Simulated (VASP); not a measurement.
## PtSe2: structure and properties in VASP

What structure does PtSe2 take at this level, and what are its properties? The steps: rough relaxation of the start cell, full relaxation (RPBE), second relaxation, single point with fields (RPBE), bands along the symmetry lines (RPBE), total and projected DOS (RPBE), dielectric tensor and Born charges (RPBE), field gradients at the nuclei (RPBE) and bands along the symmetry lines (RPBE + SOC). The start cell is built, not measured: it takes the structure of COD entry 1537200, PtS2 (space group 164 there), with some of its atoms replaced by other elements, volume scaled by an estimate.

Method: RPBE; plane waves and PAW (Pt, Se), in the first sound run; inputs show where later runs differ, in VASP 6.6.1.

**What experiment says.**

For PtSe2, 1T (literature value), “Metal-to-insulator transition in Pt-doped TiSe2 driven by emergent network of narrow transport channels” (2019, arxiv:1912.08246) quotes earlier work: lattice constant a (a of the 1T cell) 3.7278 Å [literature experimental value used as calculation input; measurement temperature not …].

## 1. Set-up

Before any relaxation, the start is as follows. Symmetry: P-3m1, No. 164, trigonal system. The conventional cell has a = 3.625 Å, b = 3.625 Å, c = 5.155 Å, α = 90.00°, β = 90.00°, γ = 120.00°. Nearest to Pt lie 6 Se at 2.40 Å. Se has 3 Pt at 2.40 Å nearest. It derives from PtS2. it takes the structure of COD entry 1537200, PtS2 (space group 164 there), with some of its atoms replaced by other elements, volume scaled by an estimate. Farther neighbours and most contacts between anions are not listed.

## 2. Rough relaxation of the start cell

The start is only an estimate, so a cheap relaxation brings it near a minimum before any careful run. RPBE by itself binds more weakly than PBE and expands cells.

Contents of INCAR:

```
SYSTEM = PtSe2
PREC = Normal
ENCUT = 400
EDIFF = 1E-05
NELM = 60
ISMEAR = 0
SIGMA = 0.05
LREAL = .FALSE.
ALGO = Fast
GGA = RP
NBANDS = 17
LORBIT = 11
LWAVE = .FALSE.
LCHARG = .FALSE.
IBRION = 2
NSW = 40
ISIF = 3
EDIFFG = -0.04
```

Contents of POSCAR:

```
PtSe2
1.0
    3.6251340000      0.0000000000      0.0000000000
   -1.8125670000      3.1394580000      0.0000000000
    0.0000000000      0.0000000000      5.1553190000
Pt Se
1 2
Direct
    0.0000000000      0.0000000000      0.0000000000
    0.3333333300      0.6666666700      0.2270000000
    0.6666666700      0.3333333300      0.7730000000
```

Contents of KPOINTS:

```
Automatic mesh
0
Gamma
5 5 3
0 0 0
```

PAW data sets: Pt and Se (PBE family, release 64).

On the command line:

```
$ mpirun -np 1 vasp_std
```

What it wrote:

```text
[banner, memory and clock lines left out]
running    1 mpi-ranks, on    1 nodes
 distrk:  each k-point on    1 cores,    1 groups
 distr:  one band on    1 cores,    1 groups

 POSCAR found type information on POSCAR PtSe
 POSCAR found :  2 types and       3 ions
|                                                                             |
|               ----> ADVICE to this user running VASP <----                  |
|                                                                             |
|     You enforced a specific xc type in the INCAR file but a different       |
|     [... a line on the potential file left out ...]
|     I HOPE YOU KNOW WHAT YOU ARE DOING!                                     |
|                                                                             |

 LDA part: xc-table for (Slater+PW92), standard interpolation
 POSCAR, INCAR and KPOINTS ok, starting setup
 FFT: planning ... GRIDC
 FFT: planning ... GRID_SOFT
 FFT: planning ... GRID
 WAVECAR not read
 entering main loop
       N       E                     dE             d eps       ncg     rms          rms(c)
DAV:   1     0.914105773419E+02    0.91411E+02   -0.88628E+03   448   0.912E+02
DAV:   2    -0.958036965474E+01   -0.10099E+03   -0.98211E+02   517   0.199E+02
DAV:   3    -0.128469726712E+02   -0.32666E+01   -0.32529E+01   506   0.365E+01
DAV:   4    -0.128682505809E+02   -0.21278E-01   -0.21273E-01   516   0.311E+00
DAV:   5    -0.128685208987E+02   -0.27032E-03   -0.27031E-03   532   0.328E-01    0.169E+01
RMM:   6    -0.122177660515E+02    0.65075E+00   -0.28537E+00   408   0.100E+01    0.928E+00
RMM:   7    -0.121048449952E+02    0.11292E+00   -0.30216E-01   408   0.371E+00    0.481E+00
RMM:   8    -0.120864481535E+02    0.18397E-01   -0.27784E-02   408   0.135E+00    0.440E-01
RMM:   9    -0.120866052536E+02   -0.15710E-03   -0.84978E-03   408   0.629E-01    0.135E-01
RMM:  10    -0.120869300673E+02   -0.32481E-03   -0.10538E-03   409   0.241E-01    0.615E-02
RMM:  11    -0.120870305456E+02   -0.10048E-03   -0.32060E-04   410   0.125E-01    0.146E-02
RMM:  12    -0.120870386973E+02   -0.81517E-05   -0.65187E-05   374   0.533E-02
   1 F= -.12087039E+02 E0= -.12087039E+02  d E =-.120870E+02
 curvature:   0.00 expect dE= 0.000E+00 dE for cont linesearch  0.000E+00
 trial: gam= 0.00000 g(F)=  0.831E+00 g(S)=  0.512E+01 ort = 0.000E+00 (trialstep = 0.100E+01)
 search vector abs. value=  0.595E+01
 bond charge predicted
       N       E                     dE             d eps       ncg     rms          rms(c)
DAV:   1    -0.388173613743E+02   -0.26730E+02   -0.57960E+02   412   0.173E+02    0.882E+01
RMM:   2    -0.150756588169E+02    0.23742E+02   -0.58473E+01   408   0.516E+01    0.430E+01
RMM:   3    -0.129125006384E+02    0.21632E+01   -0.48567E+00   408   0.136E+01    0.261E+01
RMM:   4    -0.118448042930E+02    0.10677E+01   -0.13928E+00   408   0.730E+00    0.273E+01
RMM:   5    -0.110570220475E+02    0.78778E+00   -0.16544E+00   408   0.636E+00    0.666E+00
RMM:   6    -0.110346626764E+02    0.22359E-01   -0.37946E-01   408   0.305E+00    0.697E-01
RMM:   7    -0.110380307189E+02   -0.33680E-02   -0.22059E-02   408   0.919E-01    0.720E-01
RMM:   8    -0.110444796702E+02   -0.64490E-02   -0.73200E-03   408   0.489E-01    0.677E-01
RMM:   9    -0.110438965094E+02    0.58316E-03   -0.31607E-03   408   0.321E-01    0.235E-01
RMM:  10    -0.110437262780E+02    0.17023E-03   -0.87913E-04   408   0.159E-01    0.164E-01
RMM:  11    -0.110437193389E+02    0.69391E-05   -0.12382E-04   401   0.667E-02    0.151E-01
RMM:  12    -0.110436540470E+02    0.65292E-04   -0.51175E-05   348   0.389E-02    0.142E-01
RMM:  13    -0.110437340044E+02   -0.79957E-04   -0.12426E-03   518   0.203E-01    0.936E-02
RMM:  14    -0.110437148131E+02    0.19191E-04   -0.59619E-05   387   0.498E-02    0.502E-02
RMM:  15    -0.110437096942E+02    0.51189E-05   -0.28713E-05   317   0.264E-02
   2 F= -.11043710E+02 E0= -.11042885E+02  d E =0.104333E+01
[... from here on, the cycles between the ionic steps are left out ...]
   3 F= -.12932653E+02 E0= -.12932653E+02  d E =-.845614E+00
   4 F= -.12941812E+02 E0= -.12941812E+02  d E =-.854773E+00
   5 F= -.12942686E+02 E0= -.12942686E+02  d E =-.855647E+00
   6 F= -.12947832E+02 E0= -.12947832E+02  d E =-.514573E-02
   7 F= -.12957725E+02 E0= -.12957725E+02  d E =-.150390E-01
   8 F= -.12953593E+02 E0= -.12953593E+02  d E =-.109072E-01
   9 F= -.12960059E+02 E0= -.12960059E+02  d E =-.173729E-01
  10 F= -.12965173E+02 E0= -.12965173E+02  d E =-.511456E-02
  11 F= -.12978561E+02 E0= -.12978561E+02  d E =-.185024E-01
  12 F= -.12996588E+02 E0= -.12996588E+02  d E =-.365294E-01
  13 F= -.12988201E+02 E0= -.12988201E+02  d E =-.281418E-01
  14 F= -.12998440E+02 E0= -.12998440E+02  d E =-.383806E-01
  15 F= -.13000049E+02 E0= -.13000049E+02  d E =-.160908E-02
  16 F= -.13004562E+02 E0= -.13004562E+02  d E =-.612242E-02
  17 F= -.13012200E+02 E0= -.13012200E+02  d E =-.137605E-01
  18 F= -.13022366E+02 E0= -.13022366E+02  d E =-.239268E-01
  19 F= -.13020451E+02 E0= -.13020451E+02  d E =-.220110E-01
  20 F= -.13024683E+02 E0= -.13024683E+02  d E =-.262434E-01
  21 F= -.13024604E+02 E0= -.13024604E+02  d E =-.261646E-01
  22 F= -.13023278E+02 E0= -.13023278E+02  d E =-.248381E-01
  23 F= -.13024248E+02 E0= -.13024248E+02  d E =-.258088E-01
  24 F= -.13024419E+02 E0= -.13024419E+02  d E =-.259796E-01
  25 F= -.13025537E+02 E0= -.13025537E+02  d E =-.111738E-02
  26 F= -.13028107E+02 E0= -.13028107E+02  d E =-.368804E-02
  27 F= -.13029794E+02 E0= -.13029794E+02  d E =-.537488E-02
 curvature:  -2.78 expect dE=-0.871E-02 dE for cont linesearch -0.249E-04
 trial: gam= 0.54147 g(F)=  0.129E-03 g(S)=  0.301E-02 ort =-0.554E-03 (trialstep = 0.410E+00)
 search vector abs. value=  0.125E-01
 bond charge predicted
       N       E                     dE             d eps       ncg     rms          rms(c)
DAV:   1    -0.130369357243E+02   -0.71448E-02   -0.15898E-01   414   0.303E+00    0.484E-01
RMM:   2    -0.130317456828E+02    0.51900E-02   -0.19905E-02   408   0.951E-01    0.235E-01
RMM:   3    -0.130306501453E+02    0.10955E-02   -0.21785E-03   408   0.285E-01    0.950E-02
RMM:   4    -0.130304389746E+02    0.21117E-03   -0.13335E-03   408   0.203E-01    0.508E-02
RMM:   5    -0.130304570153E+02   -0.18041E-04   -0.10181E-04   400   0.646E-02    0.213E-02
RMM:   6    -0.130304616763E+02   -0.46610E-05   -0.23135E-05   305   0.264E-02
  28 F= -.13030462E+02 E0= -.13030462E+02  d E =-.667661E-03
 trial-energy change:   -0.000668  1 .order   -0.000695   -0.001163   -0.000226
 step:   0.5093(harm=  0.5093)  dis= 0.00666  next Energy=   -13.030516 (dE=-0.722E-03)
 reached required accuracy - stopping structural energy minimisation
```

It took 66 s on 1 MPI rank of Intel Xeon 6975P-C (Granite Rapids), shared host; peak memory 0.13 GiB.

The logs omit lines about the potential files and the build; timing stands in the text.

OUTCAR, selected parts (step 2):

```text
ion  position               nearest neighbor table
   1  0.000  0.000  0.000-   2 2.40   3 2.40   3 2.40   2 2.40   3 2.40   2 2.40
   2  0.333  0.667  0.227-   1 2.40   1 2.40   1 2.40
   3  0.667  0.333  0.773-   1 2.40   1 2.40   1 2.40

  LATTYP: Found a hexagonal cell.
 ALAT       =     3.6251340000
 C/A-ratio  =     1.4221043967

 Subroutine GETGRP returns: Found 12 space group operations
 (whereof 12 operations were pure point group operations)

The static configuration has the point symmetry D_3d.

 Found     12 irreducible k-points:

   k-points           NKPTS =     12   k-points in BZ     NKDIM =     12   number of bands    NBANDS=     17

   dimension x,y,z NGX =    18 NGY =   18 NGZ =   28
   dimension x,y,z NGXF=    36 NGYF=   36 NGZF=   56

   ENCUT  =  400.0 eV  29.40 Ry    5.42 a.u.   5.91  5.91  8.41*2*pi/ulx,y,z

   NELECT =      22.0000    total number of electrons

 k-points in reciprocal lattice and weights: Automatic mesh
   0.00000000  0.00000000  0.00000000       0.013
   0.20000000 -0.00000000  0.00000000       0.080
   0.40000000 -0.00000000  0.00000000       0.080
   0.20000000  0.20000000  0.00000000       0.080
   0.40000000  0.20000000  0.00000000       0.080
   0.00000000  0.00000000  0.33333333       0.027
   0.20000000 -0.00000000  0.33333333       0.080
   0.00000000  0.20000000  0.33333333       0.080
   0.40000000 -0.00000000  0.33333333       0.080
   0.00000000  0.40000000  0.33333333       0.080
   0.20000000  0.20000000  0.33333333       0.160
   0.40000000  0.20000000  0.33333333       0.160

 average (electrostatic) potential at core
       1 -71.7052       2 -55.7615       3 -55.7615

 E-fermi :   2.8232

 k-point     1 :       0.0000    0.0000    0.0000
  band No.  band energies     occupation
    ...
      7      -0.3073      2.00000
      8       1.1429      2.00000
      9       2.3433      2.00000
     10       2.3433      2.00000
     11       2.3519      2.00000
     12       5.2084      0.00000
     13       5.2084      0.00000
     14       6.8687      0.00000
     15       7.9386      0.00000
     16      10.6890      0.00000
    ...

 k-point     2 :       0.2000   -0.0000    0.0000
  band No.  band energies     occupation
    ...
      7      -0.5107      2.00000
      8       0.3920      2.00000
      9       1.9745      2.00000
     10       2.1724      2.00000
     11       2.5480      2.00000
     12       3.9172      0.00000
     13       4.9030      0.00000
     14       8.3187      0.00000
     15       8.5650      0.00000
     16      10.2127      0.00000
    ...

 k-point     3 :       0.4000   -0.0000    0.0000
  band No.  band energies     occupation
    ...
      7      -0.2160      2.00000
      8       0.2691      2.00000
      9       0.5653      2.00000
     10       1.0689      2.00000
     11       1.4393      2.00000
     12       4.4462      0.00000
     13       5.0144      0.00000
     14       7.3573      0.00000
     15       9.0245      0.00000
     16      10.6281      0.00000
    ...

  Total       -0.0949126     -0.0949126      0.0118677     -0.0000000     -0.0000000      0.0000000
  in kB       -1.8083900     -1.8083898      0.2261182     -0.0000000     -0.0000000      0.0000000
  external PRESSURE =      -1.1302205 kB  Pullay stress =       0.0000000 kB

  energy-cutoff  :      400.00
  volume of cell :       84.09
      direct lattice vectors                 reciprocal lattice vectors
     3.789308929  0.000000000 -0.000000000     0.263900363  0.152362952  0.000000000
    -1.894654464  3.281637641  0.000000000    -0.000000000  0.304725905  0.000000000
    -0.000000000 -0.000000000  6.762256142     0.000000000 -0.000000000  0.147879639

 POSITION                                       TOTAL-FORCE (eV/Angst)
 -----------------------------------------------------------------------------------
      0.00000      0.00000      0.00000        -0.000000      0.000000      0.000000
     -0.00000      2.18776      1.30153         0.000000      0.000000     -0.019374
      1.89465      1.09388      5.46073        -0.000000     -0.000000      0.019374
 -----------------------------------------------------------------------------------
    total drift:                                0.000000      0.000000      0.000000

  FREE ENERGIE OF THE ION-ELECTRON SYSTEM (eV)
  ---------------------------------------------------
  free  energy   TOTEN  =       -13.0304616763 eV

  energy  without entropy=      -13.0304616763  energy(sigma->0) =      -13.03046168

 reached required accuracy - stopping structural energy minimisation

 total charge
# of ion       s       p       d       tot
------------------------------------------
    1        0.662   0.662   7.962   9.286
    2        1.476   2.240   0.052   3.767
    3        1.476   2.240   0.052   3.767
--------------------------------------------------
tot          3.614   5.141   8.066  16.821

[... 3 further parts left out ...]
```

The gap is read on the k-mesh alone, so it is an upper bound where the band edges lie off the mesh. The bonds form layers, held to each other by dispersion, which RPBE lacks, so the spacing between them is unreliable. This relaxation is a rough one on cheap settings, only to bring the start near its minimum. The PAW data sets were made with PBE, which is usual practice but a small mismatch for other functionals. After so large a change of volume the plane waves of the start cell no longer fit, so the final stress carries a basis-set error. The run keeps the 12 symmetry operations of its start, so it cannot find a distortion of lower symmetry.

Relaxation path (22 of 28):

```tsv
step	energy less that of the first step (eV)	largest force (eV/Å)	pressure (GPa)	volume (Å³)
1	0.0000	2.9342	27.86	58.67
2	1.0433	2.1208	-14.73	92.49
4	-0.8548	0.1335	-0.46	68.47
5	-0.8556	0.0546	0.24	68.07
6	-0.8608	0.0914	0.24	68.34
7	-0.8707	0.2007	0.20	69.12
9	-0.8730	0.2691	0.20	69.64
10	-0.8781	0.2414	0.29	70.08
11	-0.8915	0.1490	0.57	71.40
13	-0.9012	0.5991	3.56	79.20
14	-0.9114	0.3749	2.62	76.83
15	-0.9130	0.3625	2.58	77.08
16	-0.9175	0.3417	2.32	77.81
18	-0.9353	0.2389	1.04	82.28
19	-0.9334	0.1641	-0.26	88.36
20	-0.9376	0.2189	0.44	85.29
22	-0.9362	0.1858	0.08	87.00
23	-0.9372	0.2036	0.23	86.16
24	-0.9374	0.2081	0.28	85.91
25	-0.9385	0.1820	0.22	85.78
27	-0.9428	0.0365	-0.42	84.65
28	-0.9434	0.0194	-0.11	84.09
```

```tsv
cell as run	before	after	change
a (Å)	3.625	3.789	+4.5 %
b (Å)	3.625	3.789	+4.5 %
c (Å)	5.155	6.762	+31.2 %
volume (Å³/atom)	19.56	28.03	+43.3 %
```

The atoms that moved most (Å, as changes of fractional coordinates times the final cell):

```tsv
atom	dx	dy	dz	length
Se2	0.000	0.000	-0.234	0.234
Se3	0.000	0.000	0.234	0.234
```

Final coordinates:

```xyz
3
Lattice="3.7893 0.0000 0.0000 -1.8947 3.2816 0.0000 0.0000 0.0000 6.7623" Properties=species:S:1:pos:R:3 pbc="T T T"
Pt    0.0000    0.0000    0.0000
Se    0.0000    2.1878    1.3015
Se    1.8947    1.0939    5.4607
```

A gap read on the k-mesh alone can miss the band edges.

This step gave:

* electrons: 22
* bands: 17
* irreducible k-points: 12
* symmetry operations: 12
* free energy (TOTEN): -13.03 eV
* Fermi energy: 2.823 eV
* pressure: -0.1130 GPa
* metallic: no
* valence top at k: 0.2, 0, 0
* conduction bottom at k: 0, 0.2, 0.3333
* least direct gap at k: 0, 0.2, 0.3333
* SCF cycles over all ionic steps: 220
* gap on the k-mesh: 1.175 eV
* least direct gap on the k-mesh: 1.320 eV

It ends with a largest force of 0.019 eV/Å and a pressure of -0.11 GPa.

(Part 1 of 5 ends here.)

[Lines on the potential files, build, host, timing and source positions are cut from VASP's logs without a mark.]

[Logs are printed without paths, hosts, clocks, repeated set-up lines and the standing remarks that a program may print on its own settings, such as how far it seeks lower states.]

[Hosts, paths, dates, database ids (printed as entryN), source tags and the programs' standing remarks are cut or masked in the printed files.]

[A measured line is paired with the nearest computed mode of its activity, which favours agreement.]

[In band tables of VASP the shares of atoms and orbitals are scaled to a sum of 1 inside the atoms' spheres.]
